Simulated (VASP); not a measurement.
**SmS: how numerical settings change the zone-centre modes**

How far do the zone-centre frequencies of SmS depend on the numerical settings? The starting structure is a measured crystal structure from the Crystallography Open Database.

Method: Kohn-Sham DFT with plane waves and PAW; LDA+U (Sm f 6 eV), in VASP 6.6.1.

The database entry behind the starting cell differs from later determinations by our own check (inexact against later determinations), so it need not match the best structure at ambient conditions.

### 1. Set-up

It takes space group Fm-3m (No. 225, cubic). The conventional cell has a = 5.880 Å, b = 5.880 Å, c = 5.880 Å, α = 90.00°, β = 90.00°, γ = 90.00°. Sm has 6 S at 2.94 Å nearest. Nearest to S lie 6 Sm at 2.94 Å. Farther neighbours and most contacts between anions are not listed.

Structure file:

```xyz
2
Lattice="0.0000 2.9400 2.9400 2.9400 0.0000 2.9400 2.9400 2.9400 0.0000" Properties=species:S:1:pos:R:3 pbc="T T T"
Sm    2.9400    2.9400    2.9400
S     0.0000    0.0000    0.0000
```

### 2. Reference modes

The cell comes from a relaxation at this level, not shown (48.98 Å³).

INCAR

```
SYSTEM = SmS
PREC = Accurate
ENCUT = 450
EDIFF = 1E-08
NELM = 100
ISMEAR = 1
SIGMA = 0.15
LREAL = .FALSE.
ALGO = Normal
GGA = CA
NBANDS = 18
ISPIN = 2
MAGMOM = 5 0
LDAU = .TRUE.
LDAUTYPE = 2
LDAUL = 3 -1
LDAUU = 6 0
LDAUJ = 0 0
LDAUPRINT = 1
LASPH = .TRUE.
LMAXMIX = 6
LORBIT = 11
LWAVE = .FALSE.
LCHARG = .FALSE.
KPAR = 2
IBRION = 6
NFREE = 2
POTIM = 0.015
NSW = 1
ISIF = 2
```

POSCAR

```
SmS
1.0
    0.0000000000      2.9039297267      2.9039297267
    2.9039297267      0.0000000000      2.9039297267
    2.9039297267      2.9039297267      0.0000000000
Sm S
1 1
Direct
    0.5000000000      0.5000000000      0.5000000000
    0.0000000000      0.0000000000      0.0000000000
```

KPOINTS

```
Automatic mesh
0
Gamma
10 10 10
0 0 0
```

The projector-augmented-wave data sets are Sm and S (PBE family, release 64).

On the command line:

```sh
$ mpirun -np 2 vasp_std
```

Output:

```text
[banner, memory and clock lines left out]
running    2 mpi-ranks, on    1 nodes
 distrk:  each k-point on    1 cores,    2 groups
 distr:  one band on    1 cores,    1 groups

 POSCAR found type information on POSCAR SmS
 POSCAR found :  2 types and       2 ions
|                                                                             |
|               ----> ADVICE to this user running VASP <----                  |
|                                                                             |
|     You enforced a specific xc type in the INCAR file but a different       |
|     [... a line on the potential file left out ...]
|     I HOPE YOU KNOW WHAT YOU ARE DOING!                                     |
|                                                                             |

 LDA part: xc-table for (Slater(with rela. corr.)+CA(PZ))
 , standard interpolation
 POSCAR, INCAR and KPOINTS ok, starting setup
 FFT: planning ... GRIDC
 FFT: planning ... GRID_SOFT
 FFT: planning ... GRID
 WAVECAR not read
 entering main loop
       N       E                     dE             d eps       ncg     rms          rms(c)
DAV:   1     0.137865680471E+03    0.13787E+03   -0.74589E+03  4122   0.405E+03
DAV:   2     0.120829212430E+02   -0.12578E+03   -0.11539E+03  4354   0.322E+02
DAV:   3    -0.815678114172E+01   -0.20240E+02   -0.19792E+02  5592   0.135E+02
DAV:   4    -0.102386918743E+02   -0.20819E+01   -0.20377E+01  6524   0.332E+01
DAV:   5    -0.103969697227E+02   -0.15828E+00   -0.15779E+00  5752   0.828E+00    0.315E+01
DAV:   6    -0.174695041296E+02   -0.70725E+01   -0.20148E+01  5726   0.766E+01    0.296E+01
DAV:   7    -0.152199891353E+02    0.22495E+01   -0.10981E+01  4594   0.999E+01    0.170E+01
DAV:   8    -0.167631559519E+02   -0.15432E+01   -0.74118E+00  6008   0.361E+01    0.103E+01
DAV:   9    -0.170896768954E+02   -0.32652E+00   -0.52550E-01  5726   0.121E+01    0.690E+00
DAV:  10    -0.173798935782E+02   -0.29022E+00   -0.83568E-02  6306   0.499E+00    0.254E+00
DAV:  11    -0.174339227316E+02   -0.54029E-01   -0.19977E-02  6348   0.348E+00    0.163E+00
DAV:  12    -0.174406898122E+02   -0.67671E-02   -0.14004E-02  5822   0.224E+00    0.150E+00
DAV:  13    -0.174429868257E+02   -0.22970E-02   -0.32375E-03  6572   0.985E-01    0.132E+00
DAV:  14    -0.174427928297E+02    0.19400E-03   -0.38078E-04  5956   0.138E-01    0.147E+00
[...]
DAV:  18    -0.174444937975E+02    0.46497E-05   -0.17498E-05  6400   0.538E-02    0.198E-01
DAV:  19    -0.174444945463E+02   -0.74877E-06   -0.76578E-06  5952   0.538E-02    0.871E-02
DAV:  20    -0.174444965976E+02   -0.20514E-05   -0.17460E-06  6468   0.182E-02    0.787E-02
DAV:  21    -0.174444961635E+02    0.43414E-06   -0.14669E-06  5936   0.271E-02    0.237E-02
DAV:  22    -0.174444960595E+02    0.10403E-06   -0.13566E-06  5758   0.243E-02    0.201E-02
DAV:  23    -0.174444960946E+02   -0.35178E-07   -0.20874E-07  6150   0.561E-03    0.742E-03
DAV:  24    -0.174444961150E+02   -0.20376E-07   -0.42974E-08  4782   0.316E-03    0.241E-03
DAV:  25    -0.174444961138E+02    0.12074E-08   -0.17223E-08  3872   0.361E-03
   1 F= -.17444496E+02 E0= -.17445062E+02  d E =0.169868E-02  mag=     5.9930
[...]
2 F= -.17444079E+02 E0= -.17444646E+02  d E =0.170059E-02  mag=     5.9930
[...]
3 F= -.17444079E+02 E0= -.17444646E+02  d E =0.170042E-02  mag=     5.9930
[...]
4 F= -.17444080E+02 E0= -.17444647E+02  d E =0.170070E-02  mag=     5.9930
 Finite differences progress:
  Degree of freedom:   2/  2
  Displacement:        1/  2
  Total:               3/  4
 bond charge predicted
       N       E                     dE             d eps       ncg     rms          rms(c)
DAV:   1    -0.174386040535E+02    0.54762E-02   -0.66432E-01  7400   0.313E+00    0.264E-01
DAV:   2    -0.174442801600E+02   -0.56761E-02   -0.60572E-02 13306   0.237E+00    0.177E-01
DAV:   3    -0.174441696595E+02    0.11050E-03   -0.11160E-03 10842   0.191E-01    0.896E-02
DAV:   4    -0.174440792457E+02    0.90414E-04   -0.41020E-04 12212   0.129E-01    0.713E-02
DAV:   5    -0.174440792362E+02    0.95497E-08   -0.11033E-04 11372   0.595E-02    0.201E-02
DAV:   6    -0.174440802102E+02   -0.97409E-06   -0.26188E-05 13284   0.423E-02    0.212E-02
DAV:   7    -0.174440803894E+02   -0.17914E-06   -0.30119E-06 11762   0.993E-03    0.112E-02
DAV:   8    -0.174440802273E+02    0.16210E-06   -0.14788E-06 13688   0.136E-02    0.514E-03
DAV:   9    -0.174440802110E+02    0.16269E-07   -0.31197E-07 12258   0.525E-03    0.227E-03
DAV:  10    -0.174440802121E+02   -0.11128E-08   -0.11162E-07 13032   0.255E-03    0.131E-03
DAV:  11    -0.174440802140E+02   -0.19181E-08   -0.18024E-08  9468   0.159E-03
   5 F= -.17444080E+02 E0= -.17444647E+02  d E =0.170053E-02  mag=     5.9930
 Finite differences progress:
  Degree of freedom:   2/  2
  Displacement:        2/  2
  Total:               4/  4
```

Run time: 13 min. Hardware: 2 MPI ranks of AMD EPYC 7R43, shared host; peak memory 0.57 GiB.

The logs omit lines about the potential files and the build; timing stands in the text.

Parts of OUTCAR (step 2):

```text
ion  position               nearest neighbor table
   1  0.500  0.500  0.500-   2 2.90   2 2.90   2 2.90   2 2.90   2 2.90   2 2.90
   2  0.000  0.000  0.000-   1 2.90   1 2.90   1 2.90   1 2.90   1 2.90   1 2.90

  LATTYP: Found a face centered cubic cell.
 ALAT       =     5.8078594534

 Subroutine GETGRP returns: Found 48 space group operations
 (whereof 48 operations were pure point group operations)

The static configuration has the point symmetry O_h .

 Found     47 irreducible k-points:

   k-points           NKPTS =     47   k-points in BZ     NKDIM =     47   number of bands    NBANDS=     18

   dimension x,y,z NGX =    28 NGY =   28 NGZ =   28
   dimension x,y,z NGXF=    56 NGYF=   56 NGZF=   56

   ENCUT  =  450.0 eV  33.07 Ry    5.75 a.u.   7.10  7.10  7.10*2*pi/ulx,y,z

   NELECT =      22.0000    total number of electrons

 k-points in reciprocal lattice and weights: Automatic mesh
   0.00000000  0.00000000  0.00000000       0.001
   0.10000000  0.00000000  0.00000000       0.008
   0.20000000  0.00000000  0.00000000       0.008
   0.30000000  0.00000000  0.00000000       0.008
   0.40000000  0.00000000  0.00000000       0.008
   0.50000000  0.00000000  0.00000000       0.004
   0.10000000  0.10000000  0.00000000       0.006
   0.20000000  0.10000000  0.00000000       0.024
   0.30000000  0.10000000  0.00000000       0.024
[...]
-0.30000000  0.40000000  0.20000000       0.024
  -0.30000000  0.50000000  0.20000000       0.012

atom =   1  type =  1  l = 3

 onsite density matrix

spin component  1

  0.9554  0.0000 -0.0087  0.0000 -0.0000 -0.0000  0.0000
  0.0000  0.0004  0.0000 -0.0000 -0.0000 -0.0000  0.0000
 -0.0087  0.0000  0.9599 -0.0000  0.0000 -0.0000 -0.0000
  0.0000 -0.0000 -0.0000  0.9487 -0.0000  0.0000 -0.0000
 -0.0000 -0.0000  0.0000 -0.0000  0.9599  0.0000  0.0087
 -0.0000 -0.0000 -0.0000  0.0000  0.0000  0.9666  0.0000
  0.0000  0.0000 -0.0000 -0.0000  0.0087  0.0000  0.9554

spin component  2

  0.0026  0.0000  0.0012  0.0000 -0.0000  0.0000 -0.0000
  0.0000  0.0000  0.0000  0.0000 -0.0000  0.0000 -0.0000
  0.0012  0.0000  0.0019  0.0000  0.0000 -0.0000 -0.0000
  0.0000  0.0000  0.0000  0.0035  0.0000 -0.0000 -0.0000
 -0.0000 -0.0000  0.0000  0.0000  0.0019 -0.0000 -0.0012
  0.0000  0.0000 -0.0000 -0.0000 -0.0000  0.0010 -0.0000
 -0.0000 -0.0000 -0.0000 -0.0000 -0.0012 -0.0000  0.0026

 occupancies and eigenvectors

  o =  0.0000  v =  0.0000  0.0000  0.0000  0.0000  0.0000  0.0000  0.0000 -0.0000 -1.0000  0.0000 -0.0000  0.0000 -0.0000  0.0000      0.0000  0.0000  0.0000  0.0000  0.0000  0.0000  0.0000  0.0000  0.0000  0.0000  0.0000  0.0000  0.0000  0.0000
  o =  0.0004  v =  0.0000 -1.0000  0.0000  0.0000 -0.0000 -0.0000  0.0000  0.0000  0.0000  0.0000  0.0000  0.0000  0.0000  0.0000      0.0000  0.0000  0.0000  0.0000  0.0000  0.0000  0.0000  0.0000  0.0000  0.0000  0.0000  0.0000  0.0000  0.0000
  o =  0.0010  v =  0.0000  0.0000  0.0000  0.0000  0.0000  0.0000  0.0000  0.0000  0.0000 -0.0000  0.0000  0.7906  0.0000  0.6124      0.0000  0.0000  0.0000  0.0000  0.0000  0.0000  0.0000  0.0000  0.0000  0.0000  0.0000  0.0000  0.0000  0.0000
  o =  0.0010  v =  0.0000  0.0000  0.0000  0.0000  0.0000  0.0000  0.0000  0.6122 -0.0000 -0.7907 -0.0000 -0.0000 -0.0001 -0.0000      0.0000  0.0000  0.0000  0.0000  0.0000  0.0000  0.0000  0.0000  0.0000  0.0000  0.0000  0.0000  0.0000  0.0000
  o =  0.0010  v =  0.0000  0.0000  0.0000  0.0000  0.0000  0.0000  0.0000  0.0001 -0.0000 -0.0001  0.0002 -0.0000  1.0000 -0.0000      0.0000  0.0000  0.0000  0.0000  0.0000  0.0000  0.0000  0.0000  0.0000  0.0000  0.0000  0.0000  0.0000  0.0000
  o =  0.0035  v =  0.0000  0.0000  0.0000  0.0000  0.0000  0.0000  0.0000  0.7907  0.0000  0.6122 -0.0012 -0.0000  0.0000  0.0000      0.0000  0.0000  0.0000  0.0000  0.0000  0.0000  0.0000  0.0000  0.0000  0.0000  0.0000  0.0000  0.0000  0.0000
  o =  0.0035  v =  0.0000  0.0000  0.0000  0.0000  0.0000  0.0000  0.0000 -0.0009  0.0000 -0.0007 -1.0000  0.0000  0.0002 -0.0000      0.0000  0.0000  0.0000  0.0000  0.0000  0.0000  0.0000  0.0000  0.0000  0.0000  0.0000  0.0000  0.0000  0.0000
  o =  0.0035  v =  0.0000  0.0000  0.0000  0.0000  0.0000  0.0000  0.0000  0.0000 -0.0000  0.0000  0.0000  0.6124 -0.0000 -0.7906      0.0000  0.0000  0.0000  0.0000  0.0000  0.0000  0.0000  0.0000  0.0000  0.0000  0.0000  0.0000  0.0000  0.0000
  o =  0.9487  v =  0.0000 -0.0000  0.0000 -1.0000  0.0000  0.0004 -0.0000  0.0000  0.0000  0.0000  0.0000  0.0000  0.0000  0.0000      0.0000  0.0000  0.0000  0.0000  0.0000  0.0000  0.0000  0.0000  0.0000  0.0000  0.0000  0.0000  0.0000  0.0000
  o =  0.9487  v =  0.7908  0.0000  0.6121  0.0000  0.0000 -0.0000 -0.0000  0.0000  0.0000  0.0000  0.0000  0.0000  0.0000  0.0000      0.0000  0.0000  0.0000  0.0000  0.0000  0.0000  0.0000  0.0000  0.0000  0.0000  0.0000  0.0000  0.0000  0.0000
  o =  0.9487  v =  0.0000  0.0000  0.0000 -0.0000 -0.6124  0.0000  0.7906  0.0000  0.0000  0.0000  0.0000  0.0000  0.0000  0.0000      0.0000  0.0000  0.0000  0.0000  0.0000  0.0000  0.0000  0.0000  0.0000  0.0000  0.0000  0.0000  0.0000  0.0000
  o =  0.9666  v = -0.6121  0.0000  0.7908 -0.0000  0.0000 -0.0001  0.0000  0.0000  0.0000  0.0000  0.0000  0.0000  0.0000  0.0000      0.0000  0.0000  0.0000  0.0000  0.0000  0.0000  0.0000  0.0000  0.0000  0.0000  0.0000  0.0000  0.0000  0.0000
  o =  0.9666  v =  0.0000  0.0000 -0.0001 -0.0004 -0.0000 -1.0000 -0.0000  0.0000  0.0000  0.0000  0.0000  0.0000  0.0000  0.0000      0.0000  0.0000  0.0000  0.0000  0.0000  0.0000  0.0000  0.0000  0.0000  0.0000  0.0000  0.0000  0.0000  0.0000
  o =  0.9666  v =  0.0000  0.0000 -0.0000  0.0000  0.7906 -0.0000  0.6124  0.0000  0.0000  0.0000  0.0000  0.0000  0.0000  0.0000      0.0000  0.0000  0.0000  0.0000  0.0000  0.0000  0.0000  0.0000  0.0000  0.0000  0.0000  0.0000  0.0000  0.0000

 average (electrostatic) potential at core
       1 -37.5953       2 -87.1731

 E-fermi :   4.0235

 spin component 1
 k-point     1 :       0.0000    0.0000    0.0000
  band No.  band energies     occupation
    ...
      7       1.5883      1.00000
      8       1.5883      1.00000
      9       3.2703      1.00000
     10       3.2704      1.00000
     11       3.2704      1.00000
     12       4.1852     -0.03144
     13       4.1852     -0.03144
     14       4.1852     -0.03146
     15       5.6126     -0.00000
     16       5.6137     -0.00000
    ...

 k-point     2 :       0.1000    0.0000    0.0000
  band No.  band energies     occupation
    ...
     10       3.2497      1.00000
     11       3.2709      1.00000
     12       3.9608      0.82195
     13       4.0169      0.53726
     14       4.0176      0.53330
     15       5.6900     -0.00000
     16       5.8300     -0.00000
     17       5.8301     -0.00000
     18       6.5243     -0.00000

 k-point     3 :       0.2000    0.0000    0.0000
  band No.  band energies     occupation
    ...
     10       3.2037      1.00000
     11       3.2725      1.00000
     12       3.6996      1.00462
     13       3.7719      1.01954
     14       3.7721      1.01961
     15       5.8704     -0.00000
     16       6.3842     -0.00000
     17       6.3842     -0.00000
     18       7.6757      0.00000

 k-point     4 :       0.3000    0.0000    0.0000
  band No.  band energies     occupation
    ...
     10       3.1589      1.00000
     11       3.2743      1.00000
     12       3.5509      1.00004
     13       3.6184      1.00045
     14       3.6185      1.00045
     15       6.2808     -0.00000
     16       7.1904      0.00000
     17       7.1905      0.00000
     18       8.7380      0.00000

 k-point     5 :       0.4000    0.0000    0.0000
  band No.  band energies     occupation
    ...
     10       3.1293      1.00000
     11       3.2757      1.00000
     12       3.4824      1.00000
     13       3.5441      1.00003
     14       3.5441      1.00003
     15       6.9598     -0.00000
     16       8.1008      0.00000
     17       8.1010      0.00000
     18       8.7380      0.00000

 k-point     6 :       0.5000    0.0000    0.0000
  band No.  band energies     occupation
    ...
     10       3.1192      1.00000
     11       3.2762      1.00000
     12       3.4634      1.00000
     13       3.5223      1.00001
     14       3.5223      1.00001
     15       7.6502      0.00000
     16       8.1617      0.00000
     17       8.6093      0.00000
     18       8.6095      0.00000

  Total        0.0050627     -0.0013258     -0.0013258      0.0000000      0.0000000      0.0000000
  in kB        0.1656181     -0.0433706     -0.0433706      0.0000000      0.0000000      0.0000000
  external PRESSURE =       0.0262923 kB  Pullay stress =       0.0000000 kB

  energy-cutoff  :      450.00
  volume of cell :       48.98
      direct lattice vectors                 reciprocal lattice vectors
     0.000000000  2.903929727  2.903929727    -0.172180475  0.172180475  0.172180475
     2.903929727  0.000000000  2.903929727     0.172180475 -0.172180475  0.172180475
     2.903929727  2.903929727  0.000000000     0.172180475  0.172180475 -0.172180475

 POSITION                                       TOTAL-FORCE (eV/Angst)
 -----------------------------------------------------------------------------------
      2.90393      2.90393      2.90393        -0.055492      0.000000      0.000000
     -0.01500      0.00000      0.00000         0.055492      0.000000      0.000000
 -----------------------------------------------------------------------------------
    total drift:                               -0.000065     -0.000000     -0.000000

  FREE ENERGIE OF THE ION-ELECTRON SYSTEM (eV)
  ---------------------------------------------------
  free  energy   TOTEN  =       -17.4440802140 eV

  energy  without entropy=      -17.4457807448  energy(sigma->0) =      -17.44464706

 Eigenvectors and eigenvalues of the dynamical matrix
 ----------------------------------------------------

   1 f  =    5.850504 THz    36.759801 2PiTHz  195.151811 cm-1    24.195730 meV
             X         Y         Z           dx          dy          dz
      2.903930  2.903930  2.903930     0.419515   -0.000000   -0.000000
      0.000000  0.000000  0.000000    -0.907748   -0.000000    0.000000

   2 f  =    5.850504 THz    36.759801 2PiTHz  195.151811 cm-1    24.195730 meV
             X         Y         Z           dx          dy          dz
      2.903930  2.903930  2.903930     0.000000   -0.419515   -0.000000
      0.000000  0.000000  0.000000     0.000000    0.907748    0.000000

   3 f  =    5.850504 THz    36.759801 2PiTHz  195.151811 cm-1    24.195730 meV
             X         Y         Z           dx          dy          dz
      2.903930  2.903930  2.903930     0.000000    0.000000   -0.419515
      0.000000  0.000000  0.000000     0.000000   -0.000000    0.907748

   4 f/i=    0.001670 THz     0.010495 2PiTHz    0.055716 cm-1     0.006908 meV
             X         Y         Z           dx          dy          dz
      2.903930  2.903930  2.903930    -0.009737   -0.237158    0.876167
      0.000000  0.000000  0.000000    -0.004500   -0.109602    0.404920

   5 f/i=    0.001670 THz     0.010495 2PiTHz    0.055716 cm-1     0.006908 meV
             X         Y         Z           dx          dy          dz
      2.903930  2.903930  2.903930     0.883971    0.196545    0.063024
      0.000000  0.000000  0.000000     0.408526    0.090833    0.029127

   6 f/i=    0.001670 THz     0.010495 2PiTHz    0.055716 cm-1     0.006908 meV
             X         Y         Z           dx          dy          dz
      2.903930  2.903930  2.903930    -0.206173    0.853893    0.228838
      0.000000  0.000000  0.000000    -0.095283    0.394626    0.105757

 ELASTIC MODULI CONTR FROM IONIC RELAXATION (kBar)
 Direction    XX          YY          ZZ          XY          YZ          ZX
 --------------------------------------------------------------------------------
 XX           0.0000      0.0000      0.0000      0.0000      0.0000      0.0000
 YY           0.0000      0.0000      0.0000      0.0000      0.0000      0.0000
 ZZ           0.0000      0.0000      0.0000      0.0000      0.0000      0.0000
 XY           0.0000      0.0000      0.0000      0.0000      0.0000      0.0000
 YZ           0.0000      0.0000      0.0000      0.0000      0.0000      0.0000
 ZX           0.0000      0.0000      0.0000      0.0000      0.0000      0.0000
 --------------------------------------------------------------------------------

 total charge
# of ion       s       p       d       f       tot
--------------------------------------------------
    1        2.018   5.652   0.319   5.751  13.741
    2        1.311   2.427   0.000   0.000   3.738
--------------------------------------------------
tot          3.329   8.079   0.319   5.751  17.479

 magnetization (x)
# of ion       s       p       d       f       tot
--------------------------------------------------
    1       -0.012  -0.070   0.063   5.725   5.706
    2       -0.007  -0.056   0.000   0.000  -0.063
--------------------------------------------------
tot         -0.018  -0.127   0.063   5.725   5.643

[... 6 further parts left out ...]
```

The last energy, forces, stress and levels in OUTCAR belong to the last displaced cell, not to the cell of POSCAR. DFT+U on an f shell has many metastable occupations, and no search among them was made. The PAW data sets were made with PBE, a small mismatch for LDA.

Reference: the zone-centre mode is T1u 195.2 cm⁻¹.

[end of part 1 of 2]

[Lines on the potential files, build, host, timing and source positions are cut from VASP's logs without a mark.]

[Logs are printed without paths, hosts, clocks, repeated set-up lines and the standing remarks that a program may print on its own settings, such as how far it seeks lower states.]

[Hosts, paths, dates, database ids (printed as entryN), source tags and the programs' standing remarks are cut or masked in the printed files.]
